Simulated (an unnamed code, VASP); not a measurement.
## Cross-check of Al32HO48 (start site: H_i (bond centre, by O)) between VASP and the unnamed code

One calculation is typed for both programs; each brings its own data sets. How far apart do they land? Of the first pair: The structure shown is the start of the unnamed-code relaxation below; VASP solves that cell, so the two are compared at the walk's first step.

Program: the unnamed code. Level of theory: plane waves, with VASP 6.6.1 beside it; HSE06. Results are calculated unless marked as measured.

**1. Starting point**

The cell holds 81 atoms: 32 Al, 48 O and 1 H. Cell: a = 10.278 Å, b = 10.278 Å, c = 10.278 Å, α = 55.3°, β = 55.3°, γ = 55.3°. It derives from Al2O3 (Al2O3 (R-3c)). Nearest the centre at fractional (0.526, 0.352, 0.449): O61 at 0.84 Å, Al2 at 1.09 Å, H81 at 1.29 Å, O42 at 2.13 Å, O44 at 2.21 Å, O59 at 2.22 Å, O46 at 2.24 Å, Al23 at 2.29 Å. The cell carries charge +1.

Structure file:

```cif
data_structure
_symmetry_space_group_name_H-M 'P 1'
_symmetry_Int_Tables_number 1
_cell_length_a 10.2781
_cell_length_b 10.2781
_cell_length_c 10.2781
_cell_angle_alpha 55.345
_cell_angle_beta 55.345
_cell_angle_gamma 55.345
_cell_volume 684.72
loop_
_atom_site_label
_atom_site_type_symbol
_atom_site_fract_x
_atom_site_fract_y
_atom_site_fract_z
_atom_site_occupancy
Al1 Al 0.32098 0.32187 0.32148 1
Al2 Al 0.41149 0.43389 0.41689 1
Al3 Al 0.07266 0.07411 0.07305 1
Al4 Al 0.17868 0.17417 0.17378 1
Al5 Al 0.32216 0.32312 0.82253 1
Al6 Al 0.42461 0.42563 0.92630 1
Al7 Al 0.07396 0.07251 0.57365 1
Al8 Al 0.17450 0.17564 0.67595 1
Al9 Al 0.32300 0.82383 0.32341 1
Al10 Al 0.42473 0.92537 0.42601 1
Al11 Al 0.07443 0.57327 0.07216 1
Al12 Al 0.17324 0.67765 0.17448 1
Al13 Al 0.32306 0.82293 0.82364 1
Al14 Al 0.42425 0.92470 0.92742 1
Al15 Al 0.06965 0.57529 0.57474 1
Al16 Al 0.17663 0.67578 0.67399 1
Al17 Al 0.83370 0.32699 0.31536 1
Al18 Al 0.92601 0.42691 0.42626 1
Al19 Al 0.57301 0.07259 0.07668 1
Al20 Al 0.67495 0.17653 0.17587 1
Al21 Al 0.82330 0.32306 0.82380 1
Al22 Al 0.92536 0.42480 0.92538 1
Al23 Al 0.56809 0.06861 0.57952 1
Al24 Al 0.68522 0.16080 0.68796 1
Al25 Al 0.82314 0.82397 0.32418 1
Al26 Al 0.92495 0.92753 0.42528 1
Al27 Al 0.57352 0.57455 0.07188 1
Al28 Al 0.67477 0.67651 0.17517 1
Al29 Al 0.82604 0.81840 0.82564 1
Al30 Al 0.92601 0.92452 0.92761 1
Al31 Al 0.57506 0.57763 0.57252 1
Al32 Al 0.67588 0.67488 0.67672 1
O33 O 0.22188 0.02749 0.37407 1
O34 O 0.47113 0.12437 0.27726 1
O35 O 0.03031 0.37363 0.22084 1
O36 O 0.37735 0.22169 0.02356 1
O37 O 0.12374 0.27669 0.47207 1
O38 O 0.27632 0.47164 0.12384 1
O39 O 0.22174 0.02797 0.87416 1
O40 O 0.47450 0.12457 0.77442 1
O41 O 0.02679 0.37477 0.72128 1
O42 O 0.37448 0.22270 0.52619 1
O43 O 0.12449 0.27735 0.97128 1
O44 O 0.27888 0.47113 0.62128 1
O45 O 0.21567 0.52887 0.37457 1
O46 O 0.46938 0.62557 0.27642 1
O47 O 0.02534 0.87620 0.22221 1
O48 O 0.37326 0.72166 0.02792 1
O49 O 0.12381 0.77788 0.47156 1
O50 O 0.27698 0.97245 0.12437 1
O51 O 0.22441 0.52595 0.87210 1
O52 O 0.47183 0.62297 0.77725 1
O53 O 0.02680 0.87400 0.72177 1
O54 O 0.37553 0.72088 0.52710 1
O55 O 0.12468 0.77699 0.97142 1
O56 O 0.27733 0.97151 0.62467 1
O57 O 0.71822 0.03414 0.37691 1
O58 O 0.97060 0.12617 0.27737 1
O59 O 0.52466 0.37640 0.22047 1
O60 O 0.87355 0.22219 0.02760 1
O61 O 0.61741 0.29905 0.46529 1
O62 O 0.77777 0.47209 0.12382 1
O63 O 0.72320 0.02158 0.88145 1
O64 O 0.97081 0.12413 0.77772 1
O65 O 0.53291 0.37274 0.70990 1
O66 O 0.87366 0.22099 0.52742 1
O67 O 0.62400 0.27761 0.96992 1
O68 O 0.77745 0.47226 0.62437 1
O69 O 0.72231 0.52823 0.37386 1
O70 O 0.97076 0.62548 0.27717 1
O71 O 0.52717 0.87413 0.22216 1
O72 O 0.87567 0.71942 0.02788 1
O73 O 0.62393 0.77922 0.47211 1
O74 O 0.77689 0.97219 0.12650 1
O75 O 0.72146 0.52734 0.87459 1
O76 O 0.97256 0.62323 0.77691 1
O77 O 0.52623 0.87223 0.72405 1
O78 O 0.87204 0.72466 0.52790 1
O79 O 0.62458 0.77762 0.97110 1
O80 O 0.77525 0.97508 0.62474 1
H81 H 0.56772 0.37364 0.53019 1
```

**2. The unnamed code: relaxation, HSE06**

The unnamed code runs on its PAW soft_1 files.

The two programs are compared at the cell with which this relaxation starts, whose forces are those of its first step.

The input, input.yaml:

```yaml
crystal:
  checkpoint: "../qp1.relax.run"
  host: checkpoint
total_charge: 1
basis:
  ecutwfc: 420
  xc_grid: 2
hamiltonian:
  xc: hse06
  pseudopotentials: { kind: paw, paw: { folder: soft_1 } }
kpoints:
  mp_grid: { grid: [1, 1, 1] }
scf:
  occupations: { method: fixed }
  max_iter: 60
output:
  forces: true
  charged_corrections:
    epsilon: [3.29, 3.29, 3.26]
    static_epsilon: [9.66, 9.66, 11.75]
    defect_position: [0.525512, 0.351969, 0.449054]
relax:
  f_tol: 0.03
  max_steps: 40
  escape_saddle: false
checkpoint:
  read: "../qp1.relax.run"
  write: "../qp1.hrelax.run"
  compress: false
  write_wavefunctions: true
  write_every: 100000
```

Run with:

```
$ dft run input.yaml --threads 8 --pin off --max-ram 18841MiB --backend cpu --events-out ev --progress --plain --runs-dir out
```

Numbers of over 12 decimals in the logs are rounded to 6 here.

The program printed:

```text
Warning: checkpoint.read: hamiltonian.xc differs: saved pbesol, current hse06; the SCF iterates under this deck's functional from the saved state
crystal.checkpoint: the structure is that of <dir>, a `relax` run, at its step 14: its result, under pbesol at a charge of 1 e; 81 atoms read, 0 with a starting moment; this deck's functional is hse06; crystal.structure_sha256 for this input is
exact exchange: scf.exx.singularity resolves to wigner_seitz, which cuts the screened interaction at the faces of the exchange supercell's Wigner-Seitz cell, so that each pair interacts once, at the shortest of its separations (the periodic images that this leaves out come, for a point-like exchange hole, to about 0.017 eV on a filled level). The cut falls within the interaction's reach, and what an exchange supercel [...]
Engine: dft, aarch64-unknown-linux-gnu
Pseudopotentials: kind: paw
Pseudopotential: Al, paw, valence charge 3, recommended cutoff 420 eV (normal), soft_1/Al.paw
Pseudopotential: O, paw, valence charge 6, recommended cutoff 420 eV (normal), soft_1/O.paw
Pseudopotential: H, paw, valence charge 1, recommended cutoff 420 eV (normal), soft_1/H.paw
Functional definition: HSE06
  parameter a = 0.25
  parameter omega = 0.11/bohr
  exchange = pbe_x - a*pbe_x_sr(omega) + a*exact_x_sr(omega)
  correlation = pbe_c
davidson cushion auto → on  (no smearing: the cushion is to keep the highest requested band from converging to the state above it; pin scf.eigensolver.cushion to override)
Crystal: 81 atoms, lattice volume = 684.717 Å³
Basis set: ecut = 420 eV, 13355 PW (Γ), exchange–correlation on 144×144×144 points (8 copies of the dense FFT grid, shifted against one another)
Bands: 273, of which v1, the nominal top of the filled ones, is band 192 counted from 1 (191 counted from 0)
Symmetry: 1 space group operations
Space group: P1 (ITA 1), of the structure as read, at distance tolerance 8.8e-5 Å
k-points: 1
Non-local potential: Al, projectors of the file, l = 0: 2, l = 1: 2, l = 2: 1
Non-local potential: O, projectors of the file, l = 0: 2, l = 1: 2, l = 2: 1
Non-local potential: H, projectors of the file, l = 0: 2, l = 1: 1
PAW form: soft (Blöchl's): semilocal exchange-correlation on the pseudo side does not see the compensation charge
PAW frozen core: Al, regenerated for the run's functional, and the local potential with it (the file was generated under x = pbe(κ = 0.804, μ = 0.219515), c = pbe(β = 0.066725))
PAW frozen core: O, regenerated for the run's functional, and the local potential with it (the file was generated under x = pbe(κ = 0.804, μ = 0.219515), c = pbe(β = 0.066725))
PAW one-centre angular grid: Al, 110 points (default); XC on 64 Gauss nodes
PAW one-centre angular grid: O, 110 points (default); XC on 96 Gauss nodes
PAW one-centre angular grid: H, 110 points (default); XC on 64 Gauss nodes
Initial density: read from a saved state, or passed on in memory by an earlier SCF of this step, an earlier step, the calling program or the single point that the run made first
Initial wavefunctions: pseudopotential atomic-orbital guess
Functional: x = pbe(κ = 0.804, μ = 0.219515), c = pbe(β = 0.066725), warm-up for x = pbe(κ = 0.804, μ = 0.219515) + 0.25 (exact − pbe) at short range (hse, ω = 0.207870 Å⁻¹), c = pbe(β = 0.066725); HSE06 as pw.x's `hse` composes it (authors' and Libxc's form: `xc: wpbeh`)
iter 1 solved again at ethr=3.41e-4 eV; its pass at ethr=1.00e-1 eV (dr2=1.31e0 eV) is discarded
SCF iter   1: F=—  HF=-44581.838843 eV  |F-HF|=—  |Δ(HF+E_count)|=         —  Δρ=1.61e-2  dr2=1.31e0  ethr=3.41e-4  ⟨swp⟩=11.0  Hψ=2129  notcnv=0
preconditioner: auto → none  [insulator: Δε(μ)=6.188 eV  Ē_g=17.634 eV  n_scr=174 (ndim 8)  ℏωp=27.8 eV  f_vac=0.000]
SCF iter   2: F=—  HF=-44581.502370 eV  |F-HF|=—  |Δ(HF+E_count)|=   3.36e-1  Δρ=6.16e-3  dr2=1.47e-1  ethr=3.41e-4  ⟨swp⟩=3.0  Hψ=782  notcnv=0
iter 3 solved again at ethr=4.63e-7 eV; its pass at ethr=3.82e-5 eV (dr2=1.78e-3 eV) is discarded
[...]
guard bands above this table: 25 of the run's 273 bands. The solve was not asked for them (output.publish_guard_bands: true or output.eigenvalues: true publishes all)
--- Relaxed structure (4 steps of the walk, 4 accepted, 0 SCFs on fresh bases) ---
  F+E_penalty+E_count = -44592.75802332 eV   max|allowed force component| = 2.308e-2 eV/Å
  atoms:
    - { symbol: Al, position: [0.321041, 0.321711, 0.321365] }
    - { symbol: Al, position: [0.410779, 0.434135, 0.416659] }
    - { symbol: Al, position: [0.072704, 0.074215, 0.073111] }
    - { symbol: Al, position: [0.178922, 0.173871, 0.173591] }
    - { symbol: O, position: [0.221726, 0.027562, 0.374138] }
    - { symbol: O, position: [0.470900, 0.124203, 0.277603] }
    - { symbol: O, position: [0.030485, 0.373616, 0.220543] }
    - { symbol: O, position: [0.377240, 0.221256, 0.024155] }
    - { symbol: O, position: [0.123750, 0.276844, 0.471920] }
    - { symbol: O, position: [0.276529, 0.471290, 0.123778] }
    - { symbol: Al, position: [0.322553, 0.323278, 0.822359] }
    - { symbol: Al, position: [0.424887, 0.425194, 0.926021] }
    - { symbol: Al, position: [0.074018, 0.072553, 0.573729] }
    - { symbol: Al, position: [0.174331, 0.175607, 0.675996] }
    - { symbol: O, position: [0.221557, 0.028096, 0.874220] }
    - { symbol: O, position: [0.474327, 0.124631, 0.774244] }
    - { symbol: O, position: [0.026866, 0.374823, 0.721192] }
    - { symbol: O, position: [0.374509, 0.222463, 0.526434] }
    - { symbol: O, position: [0.124751, 0.277474, 0.970908] }
    - { symbol: O, position: [0.278994, 0.471073, 0.621203] }
    - { symbol: Al, position: [0.322968, 0.823906, 0.323546] }
    - { symbol: Al, position: [0.424658, 0.925045, 0.426114] }
    - { symbol: Al, position: [0.074663, 0.573290, 0.072146] }
    - { symbol: Al, position: [0.173080, 0.677620, 0.174495] }
    - { symbol: O, position: [0.215559, 0.529178, 0.374596] }
    - { symbol: O, position: [0.469040, 0.625691, 0.276528] }
    - { symbol: O, position: [0.025321, 0.876280, 0.222192] }
    - { symbol: O, position: [0.373159, 0.721559, 0.028162] }
    - { symbol: O, position: [0.123595, 0.778218, 0.471481] }
    - { symbol: O, position: [0.277154, 0.972260, 0.124391] }
    - { symbol: Al, position: [0.323042, 0.822855, 0.823845] }
    - { symbol: Al, position: [0.424024, 0.924512, 0.927587] }
    - { symbol: Al, position: [0.069443, 0.575551, 0.574983] }
    - { symbol: Al, position: [0.176518, 0.675750, 0.673947] }
    - { symbol: O, position: [0.224083, 0.526137, 0.872148] }
    - { symbol: O, position: [0.471656, 0.622920, 0.777540] }
    - { symbol: O, position: [0.026945, 0.874017, 0.721629] }
    - { symbol: O, position: [0.375493, 0.720647, 0.527347] }
    - { symbol: O, position: [0.124538, 0.777163, 0.971466] }
    - { symbol: O, position: [0.277445, 0.971283, 0.624759] }
    - { symbol: Al, position: [0.834783, 0.327238, 0.314601] }
    - { symbol: Al, position: [0.925867, 0.426908, 0.426466] }
    - { symbol: Al, position: [0.573105, 0.072574, 0.076954] }
    - { symbol: Al, position: [0.674871, 0.176456, 0.175988] }
[...]
- { symbol: Al, position: [0.823284, 0.323045, 0.824132] }
    - { symbol: Al, position: [0.925410, 0.424752, 0.925244] }
    - { symbol: Al, position: [0.567827, 0.067683, 0.580227] }
    - { symbol: Al, position: [0.684710, 0.161256, 0.688296] }
[...]
- { symbol: Al, position: [0.823238, 0.823760, 0.324384] }
    - { symbol: Al, position: [0.924665, 0.927705, 0.425276] }
    - { symbol: Al, position: [0.573576, 0.574666, 0.071945] }
    - { symbol: Al, position: [0.674762, 0.676532, 0.175083] }
[...]
- { symbol: O, position: [0.623965, 0.779056, 0.472056] }
    - { symbol: O, position: [0.777050, 0.971885, 0.126754] }
    - { symbol: Al, position: [0.826082, 0.818604, 0.825771] }
    - { symbol: Al, position: [0.925844, 0.924543, 0.927622] }
    - { symbol: Al, position: [0.574962, 0.577285, 0.573110] }
    - { symbol: Al, position: [0.675789, 0.674517, 0.676794] }
    - { symbol: O, position: [0.721245, 0.527508, 0.874705] }
    - { symbol: O, position: [0.972184, 0.623448, 0.777035] }
    - { symbol: O, position: [0.526283, 0.871941, 0.724094] }
    - { symbol: O, position: [0.871890, 0.724486, 0.528176] }
    - { symbol: O, position: [0.624563, 0.777825, 0.970983] }
    - { symbol: O, position: [0.775108, 0.975408, 0.624813] }
    - { symbol: H, position: [0.569907, 0.374576, 0.524328] }
```

Wall time 2.2 min (8 threads of Arm Neoverse V1, shared host); peak memory 2 GiB.

**3. VASP: single point, HSE06, start cell, pair 1**

The same cell, functional and mesh now go to VASP, with its own data sets.

Lines of VASP's logs that name or quote its potential files are left out.

The run reads the wave functions of an earlier VASP run, which isn't shown here.

The input, INCAR:

```
SYSTEM = Al32HO48
PREC = Accurate
ENCUT = 520
EDIFF = 1E-06
NELM = 100
ISMEAR = 0
SIGMA = 0.01
LREAL = Auto
ALGO = Normal
LHFCALC = .TRUE.
AEXX = 0.25
GGA = PE
HFSCREEN = 0.208
LASPH = .TRUE.
NELECT = 384
NBANDS = 248
PRECFOCK = Fast
LORBIT = 11
LWAVE = .FALSE.
LCHARG = .FALSE.
ISIF = 2
```

The input, POSCAR:

```
Al32HO48
1.0
    4.7733053271      2.7558691155      8.6752450701
   -4.7733053271      2.7558691155      8.6752450701
    0.0000000000     -5.5117382311      8.6752450701
Al O H
32 48 1
Direct
    0.3209768595      0.3218682753      0.3214798996
    0.4114923476      0.4338906634      0.4168880731
    0.0726572739      0.0741067936      0.0730474750
    0.1786761066      0.1741664432      0.1737807286
    0.3221560637      0.3231187091      0.8225268740
    0.4246100434      0.4256294628      0.9263046578
    0.0739552235      0.0725057038      0.5736499111
    0.1745006562      0.1756422132      0.6759517168
    0.3230000678      0.8238287046      0.3234130360
    0.4247283958      0.9253722549      0.4260092892
    0.0744283128      0.5732698569      0.0721586123
    0.1732436195      0.6776530035      0.1744752170
    0.3230610203      0.8229301543      0.8236435575
    0.4242521121      0.9246952718      0.9274171268
    0.0696515975      0.5752863380      0.5747383865
    0.1766278085      0.6757785723      0.6739860028
    0.8336988987      0.3269875458      0.3153578513
    0.9260088897      0.4269098720      0.4262611780
    0.5730069251      0.0725882767      0.0766761519
    0.6749491142      0.1765292905      0.1758672124
    0.8232956061      0.3230632018      0.8237992524
    0.9253577058      0.4248035119      0.9253784173
    0.5680916302      0.0686058783      0.5795233492
    0.6852249589      0.1607965328      0.6879563835
    0.8231406654      0.8239696508      0.3241816602
    0.9249547182      0.9275342725      0.4252776707
    0.5735237238      0.5745517327      0.0718763621
    0.6747736830      0.6765097966      0.1751740317
    0.8260442927      0.8183994853      0.8256424071
    0.9260059097      0.9245193088      0.9276123217
    0.5750639949      0.5776261608      0.5725159773
    0.6758791516      0.6748821485      0.6767152562
    0.2218849522      0.0274930295      0.3740705729
    0.4711329452      0.1243736481      0.2772584917
    0.0303065040      0.3736310742      0.2208367026
    0.3773485370      0.2216920372      0.0235554397
    0.1237391842      0.2766891738      0.4720678007
    0.2763213724      0.4716447251      0.1238410895
    0.2217440395      0.0279736987      0.8741593306
    0.4744978732      0.1245690743      0.7744235883
    0.0267904481      0.3747725875      0.7212764832
    0.3744786716      0.2227027112      0.5261854986
    0.1244919327      0.2773549804      0.9712835176
    0.2788843492      0.4711310079      0.6212826182
    0.2156674392      0.5288652963      0.3745676382
    0.4693798453      0.6255739182      0.2764228263
    0.0253438667      0.8762010237      0.2222146024
    0.3732633832      0.7216582346      0.0279221661
    0.1238068084      0.7778820846      0.4715596901
    0.2769753423      0.9724475094      0.1243672723
    0.2244090242      0.5259497599      0.8721046605
    0.4718313187      0.6229748033      0.7772526923
    0.0267982652      0.8740042834      0.7217664839
    0.3755265523      0.7208803244      0.5270988439
    0.1246804977      0.7769917970      0.9714229168
    0.2773327739      0.9715140116      0.6246677802
    0.7182161459      0.0341358753      0.3769064517
    0.9705987775      0.1261652616      0.2773675161
    0.5246648594      0.3763963218      0.2204675965
    0.8735540836      0.2221895078      0.0275990832
    0.6174109372      0.2990466391      0.4652911700
    0.7777701915      0.4720868337      0.1238169060
    0.7231966335      0.0215767348      0.8814533130
    0.9708130066      0.1241292680      0.7777188281
    0.5329073404      0.3727426437      0.7099041457
    0.8736604151      0.2209862645      0.5274225399
    0.6239997030      0.2776122656      0.9699184457
    0.7774546393      0.4722642314      0.6243732003
    0.7223102795      0.5282346995      0.3738586991
    0.9707600716      0.6254829760      0.2771713481
    0.5271687912      0.8741304637      0.2221642768
    0.8756693671      0.7194231291      0.0278825191
    0.6239257867      0.7792238348      0.4721081803
    0.7768894260      0.9721924573      0.1265017883
    0.7214581684      0.5273417362      0.8745894465
    0.9725615240      0.6232344045      0.7769132957
    0.5262306093      0.8722344550      0.7240481156
    0.8720378634      0.7246580182      0.5278955105
    0.6245826795      0.7776168874      0.9711009950
    0.7752536555      0.9750803866      0.6247432995
    0.5677214825      0.3736410840      0.5301913663
```

The input, KPOINTS:

```
Automatic mesh
0
Gamma
1 1 1
0 0 0
```

The projector-augmented-wave data sets are Al, O and H (PBE family, release 64).

Run with:

```
$ export OMP_NUM_THREADS=3
$ mpirun -np 1 vasp_gam
```

The program printed:

```text
[banner, memory and clock lines left out]
running    1 mpi-ranks, on    1 nodes
[...]
Offloading initialized ...    1 GPUs detected
[...]
LDA part: xc-table for (Slater+PW92), standard interpolation
 found WAVECAR, reading the header
 POSCAR, INCAR and KPOINTS ok, starting setup
[...]
reading WAVECAR
 the WAVECAR file was read successfully
 initial charge from wavefunction
 entering main loop
       N       E                     dE             d eps       ncg     rms          rms(c)
DAV:   1    -0.733323934642E+03   -0.73332E+03   -0.17316E+01   616   0.871E+00    0.395E+01
DAV:   2    -0.733448206302E+03   -0.12427E+00   -0.47782E-01   640   0.148E+00    0.289E+01
DAV:   3    -0.733419155788E+03    0.29051E-01   -0.23618E-02   584   0.320E-01    0.182E+01
DAV:   4    -0.733410444337E+03    0.87115E-02   -0.57209E-03   584   0.154E-01    0.110E+01
[...]
DAV:  10    -0.733406058712E+03    0.85560E-05   -0.47022E-06   512   0.577E-03    0.421E-01
DAV:  11    -0.733406056955E+03    0.17578E-05   -0.17814E-06   392   0.387E-03    0.246E-01
DAV:  12    -0.733406057123E+03   -0.16841E-06   -0.78699E-07   344   0.261E-03
   1 F= -.73340606E+03 E0= -.73340606E+03  d E =-.411216E-33
```

Hardware: 1 × NVIDIA H100 80GB HBM3 (shared with other runs) with 1 MPI rank × 3 threads of AMD EPYC 7R13 (Zen 3), shared host.

OUTCAR, selected parts (step 3):

```text
  FREE ENERGIE OF THE ION-ELECTRON SYSTEM (eV)
  ---------------------------------------------------
  free  energy   TOTEN  =      -733.4060571231 eV

  energy  without entropy=     -733.4060571231  energy(sigma->0) =     -733.40605712
```

The cell is charged against a uniform background. The k-mesh is coarse for exact exchange; levels may shift by about 0.1 eV on a finer one. The PAW data sets were made with PBE, which is usual practice but a small mismatch for other functionals.

**4. Differences**

Known differences besides the potentials themselves: exact exchange at q = 0 is treated differently, which shows on coarse meshes; VASP keeps PBE cores, the unnamed code makes them for the functional; fixed occupations in the unnamed code, narrow Gaussian smearing in VASP; the cutoff is 420 eV in the unnamed code and 520 eV in VASP (PREC = Accurate, projectors in real space); VASP takes a coarser grid for exact exchange (PRECFOCK = Fast). Total energies have different zeros and are not compared.

Forces on 7 of the 81 atoms, those with the largest forces and the largest differences (eV/Å; atoms numbered as in POSCAR):

| atom | unnamed code x, y, z | VASP x, y, z |
| --- | --- | --- |
| Al2 | -0.054, 0.012, -0.054 | -0.051, 0.014, -0.044 |
| Al17 | 0.022, 0.060, 0.059 | 0.028, 0.057, 0.023 |
| Al23 | 0.044, -0.071, -0.050 | 0.039, -0.057, -0.069 |
| Al24 | 0.026, -0.045, 0.030 | 0.039, -0.049, 0.050 |
| O61 | -0.484, -0.166, 0.596 | -0.421, -0.133, 0.517 |
| O63 | -0.064, 0.067, -0.025 | -0.075, 0.063, -0.021 |
| H81 | 0.487, 0.225, -0.635 | 0.415, 0.190, -0.540 |

The forces differ by 15 meV/Å r.m.s., which is 22.3 % of the r.m.s. force of 0.068 eV/Å (both taken over all components). VASP's last cycles still show a density residual of 2e-02, so its state may not be settled. The cell carries a charge of +1 e against a uniform background, so its pressure also hangs on how the neutralising background is counted, and in a defect's cell a gap may be the spacing between its levels.

**5. The unnamed code: relaxation, HSE06**

This run makes the geometry at which the two programs are then compared.

The structure compared here is the end of the unnamed-code relaxation.

This is the run of step 2 again, met here at its other cell.

(Part 1 of 2 ends here.)

[Lines on the potential files, build, host, timing and source positions are cut from VASP's logs without a mark.]

[Logs are printed without paths, hosts, clocks, repeated set-up lines and the standing remarks that a program may print on its own settings, such as how far it seeks lower states.]

[Hosts, paths, dates, database ids (printed as entryN), source tags and the programs' standing remarks are cut or masked in the printed files.]

[VASP runs that did not converge can be left out without a line of their own.]
